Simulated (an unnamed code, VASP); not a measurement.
# Cross-check of CaF2 (Fluorite) between VASP and the unnamed code, part 3 of 3

Wanted: the spread between two codes on one cell, functional and k mesh. The cell is taken from a series of VASP runs on this material, whose earlier steps may have relaxed, scaled or displaced it; both programs get it as it stands.

VASP 6.6.1 and the unnamed code.

So far: Set-up; the unnamed code: zone-centre phonons, PBE; VASP: zone-centre phonons, PBE.

## 4. Differences

Known differences besides the potentials themselves: the cutoff is 420 eV in the unnamed code and 520 eV in VASP; VASP leaves aspherical gradient terms in its spheres out (LASPH is not set), the unnamed code keeps them. Total energies have different zeros and are not compared.

Both answers:

| quantity | unnamed code | VASP | difference |
| --- | --- | --- | --- |
| ε∞ xx | 2.26 | 2.25 | +0.43 % |
| ε∞ yy | 2.26 | 2.25 | +0.43 % |
| ε∞ zz | 2.26 | 2.25 | +0.43 % |
| Born charge of Ca1 (mean of the diagonal) (e) | 2.36 | 2.36 | 0.00 |
| Born charge of F2 (mean of the diagonal) (e) | -1.18 | -1.18 | 0.00 |
| optical mode 1 to 3 (cm⁻¹) | 227.2 | 234.3 | -3.02 % |
| optical mode 4 to 6 (cm⁻¹) | 305.0 | 307.3 | -0.74 % |

Modes are paired by rising frequency and degeneracy, not by their patterns, so a pair may still set unlike modes beside each other.

## 5. VASP: relaxation of cell and atoms, PBEsol with D3(BJ)

The relaxed volume is the usual yardstick between codes: its relative difference is about their pressure difference at one cell divided by the bulk modulus. The cell compared in this pair holds 39.16 Å³, against 41.91 Å³ for the pair before.

Contents of INCAR:

```
SYSTEM = CaF2
PREC = Accurate
ENCUT = 520
EDIFF = 1E-07
NELM = 100
ISMEAR = 0
SIGMA = 0.03
LREAL = .FALSE.
ALGO = Normal
GGA = PS
IVDW = 12
NBANDS = 18
LORBIT = 11
LWAVE = .FALSE.
LCHARG = .FALSE.
KPAR = 2
IBRION = 2
NSW = 50
ISIF = 3
EDIFFG = -0.002
```

Contents of POSCAR:

```
CaF2
1.0
    0.0000000000      2.6953263095      2.6953263095
    2.6953263095      0.0000000000      2.6953263095
    2.6953263095      2.6953263095      0.0000000000
Ca F
1 2
Direct
    0.0000000000      0.0000000000      0.0000000000
    0.7500000000      0.7500000000      0.7500000000
    0.2500000000      0.2500000000      0.2500000000
```

Contents of KPOINTS:

```
Automatic mesh
0
Gamma
8 8 8
0 0 0
```

PAW data sets: Ca_sv and F (PBE family, release 64).

Started as:

```console
$ mpirun -np 2 vasp_std
```

Numbers of over 12 decimals in the logs are rounded to 6 here.

Output:

```text
[banner, memory and clock lines left out]
running    2 mpi-ranks, on    1 nodes
[...]
|                                                                             |
|               ----> ADVICE to this user running VASP <----                  |
|                                                                             |
|     You enforced a specific xc type in the INCAR file but a different       |
|     [... a line on the potential file left out ...]
|     I HOPE YOU KNOW WHAT YOU ARE DOING!                                     |
|                                                                             |

 LDA part: xc-table for (Slater+PW92), standard interpolation
 POSCAR, INCAR and KPOINTS ok, starting setup
[...]
entering main loop
       N       E                     dE             d eps       ncg     rms          rms(c)
DAV:   1     0.212934944850E+03    0.21293E+03   -0.13550E+04  1044   0.137E+03
DAV:   2    -0.846055370640E+01   -0.22140E+03   -0.21424E+03  1278   0.363E+02
DAV:   3    -0.186292721068E+02   -0.10169E+02   -0.10140E+02  1130   0.824E+01
DAV:   4    -0.189739789733E+02   -0.34471E+00   -0.34436E+00  1712   0.121E+01
[...]
DAV:  13    -0.178939278643E+02    0.25048E-06   -0.28605E-06  1328   0.136E-02    0.310E-03
DAV:  14    -0.178939276086E+02    0.25569E-06   -0.73181E-07  1148   0.725E-03    0.380E-04
DAV:  15    -0.178939276071E+02    0.15239E-08   -0.19350E-08   624   0.147E-03
   1 F= -.18338549E+02 E0= -.18338549E+02  d E =-.183385E+02
[...]
N       E                     dE             d eps       ncg     rms          rms(c)
DAV:   1    -0.178937207171E+02    0.20689E-03   -0.22921E-03  1204   0.455E-01    0.775E-02
DAV:   2    -0.178936279841E+02    0.92733E-04   -0.39988E-04  1142   0.155E-01    0.201E-02
DAV:   3    -0.178936184320E+02    0.95521E-05   -0.17482E-05  1492   0.484E-02    0.822E-03
DAV:   4    -0.178936173793E+02    0.10527E-05   -0.95312E-06  1608   0.227E-02    0.287E-03
DAV:   5    -0.178936174115E+02   -0.32239E-07   -0.12831E-07   998   0.341E-03
   2 F= -.18338552E+02 E0= -.18338552E+02  d E =-.303075E-05
 trial-energy change:   -0.000003  1 .order   -0.000005   -0.000010   -0.000001
 step:   1.1027(harm=  1.1027)  dis= 0.00000  next Energy=   -18.338554 (dE=-0.530E-05)
 reached required accuracy - stopping structural energy minimisation
```

Parts of OUTCAR (step 5):

```text
 Edisp (eV)   -0.44462

 Edisp (eV)   -0.44493

  Total      -0.00131    -0.00131    -0.00131     0.00000     0.00000     0.00000
  in kB      -0.05378    -0.05378    -0.05378     0.00000     0.00000     0.00000
  external pressure =       -0.05 kB  Pullay stress =        0.00 kB

 POSITION                                       TOTAL-FORCE (eV/Angst)
 -----------------------------------------------------------------------------------
      5.38943      2.69471      2.69471        -0.000000     -0.000000     -0.000000
      4.04207      4.04207      4.04207         0.000000      0.000000      0.000000
      1.34736      1.34736      1.34736        -0.000000     -0.000000     -0.000000
 -----------------------------------------------------------------------------------
    total drift:                                0.000000      0.000000      0.000000

  FREE ENERGIE OF THE ION-ELECTRON SYSTEM (eV)
  ---------------------------------------------------
  free  energy   TOTEN  =       -18.3385519006 eV

  energy  without entropy=      -18.3385519006  energy(sigma->0) =      -18.33855190

 reached required accuracy - stopping structural energy minimisation

[... 1 part as in an earlier step ...]

[... 2 further parts left out ...]
[key lines of the parts left out:]
E-fermi :  -0.6529
```

## 6. The unnamed code: relaxation of cell and atoms, PBEsol with D3(BJ)

The same cell, functional, mesh and smearing now go to the unnamed code, which takes its cutoff from its data sets.

The cell is taken from a series of VASP runs on this material, whose earlier steps may have relaxed, scaled or displaced it; both programs get it as it stands.

Contents of input.yaml:

```yaml
crystal:
  lattice:
    - [0.0, 2.6953263095, 2.6953263095]
    - [2.6953263095, 0.0, 2.6953263095]
    - [2.6953263095, 2.6953263095, 0.0]
  atoms:
    - { symbol: Ca, position: [0.0, 0.0, 0.0] }
    - { symbol: F, position: [0.75, 0.75, 0.75] }
    - { symbol: F, position: [0.25, 0.25, 0.25] }
hamiltonian:
  xc: pbesol
  pseudopotentials: { kind: paw }
  dispersion: d3bj
kpoints:
  mp_grid: { grid: [8, 8, 8] }
scf:
  occupations: { method: gaussian, width: 0.03 }
relax:
  f_tol: 0.01
  max_steps: 60
  cell: { stress_tol: 0.05 }
output:
  forces: true
  stress: true
  write_density: true
  write_potential: true
  elf: true
  volumetric_format: npy
```

Started as:

```console
$ dft run input.yaml --threads 4 --pin off --max-ram 9216MiB --backend cpu --events-out ev --progress --plain --runs-dir out
```

Output:

```text
[...]
Crystal: 3 atoms, lattice volume = 39.162 Å³
Basis set: ecut = 420 eV, 749 PW (Γ), exchange–correlation on 54×54×54 points (8 copies of the dense FFT grid, shifted against one another)
Bands: 16, of which v1, the nominal top of the filled ones, is band 12 counted from 1 (11 counted from 0)
Symmetry: 48 space group operations
[...]
k-points: 29 of 512
[...]
F+E_penalty+E_count = -3401.32935388 eV   max|allowed force component| = 3.084e-17 eV/Å   (the final SCF, on the basis selected at the relaxed cell)
  cell:  # Å, volume = 39.0049 Å³
    - [0, 2.691718, 2.691718]
    - [2.691718, 0, 2.691718]
    - [2.691718, 2.691718, 0]
  atoms:
    - { symbol: Ca, position: [0, 0, 0] }
    - { symbol: F, position: [0.750000, 0.750000, 0.750000] }
    - { symbol: F, position: [0.25, 0.25, 0.25] }
[key lines of the parts left out:]
SCF converged after 5 iterations
Free energy (F): -3401.329354 eV
Fermi energy:    7.323598 eV
P = ⅓ Tr σ = -0.0329 GPa (-0.329 kbar)
```

Run time: 0.92 s. Hardware: 4 threads of Intel Xeon Platinum 8559C (Emerald Rapids), shared host; peak memory 0.38 GiB; 2.7 s of CPU time.

## 7. Comparison

What differs besides the data sets and the points named for the pairs above, as far as they apply: both relaxations stop at a tolerance, which leaves soft axes loose, and VASP keeps its plane-wave basis; the unnamed code makes its cores anew for this functional, VASP keeps those of its PBE data sets; the unnamed code adds a Pulay correction to the stress that steers its cell, VASP none. Total energies have different zeros and are not compared.

Compared:

| quantity | unnamed code | VASP | difference |
| --- | --- | --- | --- |
| volume (Å³) | 39.00 | 39.14 | -0.33 % |
| edge a after relaxation, in the typed setting (Å) | 3.807 | 3.811 | -0.11 % |

The walks stopped with -0.03 GPa left in the unnamed code and -0.01 GPa in VASP; each walk ends within a tolerance, so the volume difference is uncertain by about these residues over the bulk modulus, most in soft cells.

## 8. What came out

| Item | Value |
| --- | --- |
| r.m.s. difference of the optical zone-centre modes, each program's sorted by frequency (zone-centre phonons, PBE) | 5.3 cm⁻¹ |
| difference in optical mode 1 to 3 (zone-centre phonons, PBE) | -3.0 % |
| difference in volume (relaxation of cell and atoms, PBEsol with D3(BJ)) | -0.33 % |

The difference in volume is -0.33 % (relaxation of cell and atoms, PBEsol with D3(BJ)), within the 1.2 % picked in this series as the mark of a large difference, as far as the stopping tolerances let one tell. Among the rows given in per cent, the largest difference of the zone-centre phonons, PBE pair is in optical mode 1 to 3, -3.0 %. Such differences can come from data sets, numerical settings and the points named under the comparisons, not from the functional's error against experiment.

[Lines on the potential files, build, host, timing and source positions are cut from VASP's logs without a mark.]

[Logs are printed without paths, hosts, clocks, repeated set-up lines and the standing remarks that a program may print on its own settings, such as how far it seeks lower states.]

[Hosts, paths, dates, database ids (printed as entryN), source tags and the programs' standing remarks are cut or masked in the printed files.]
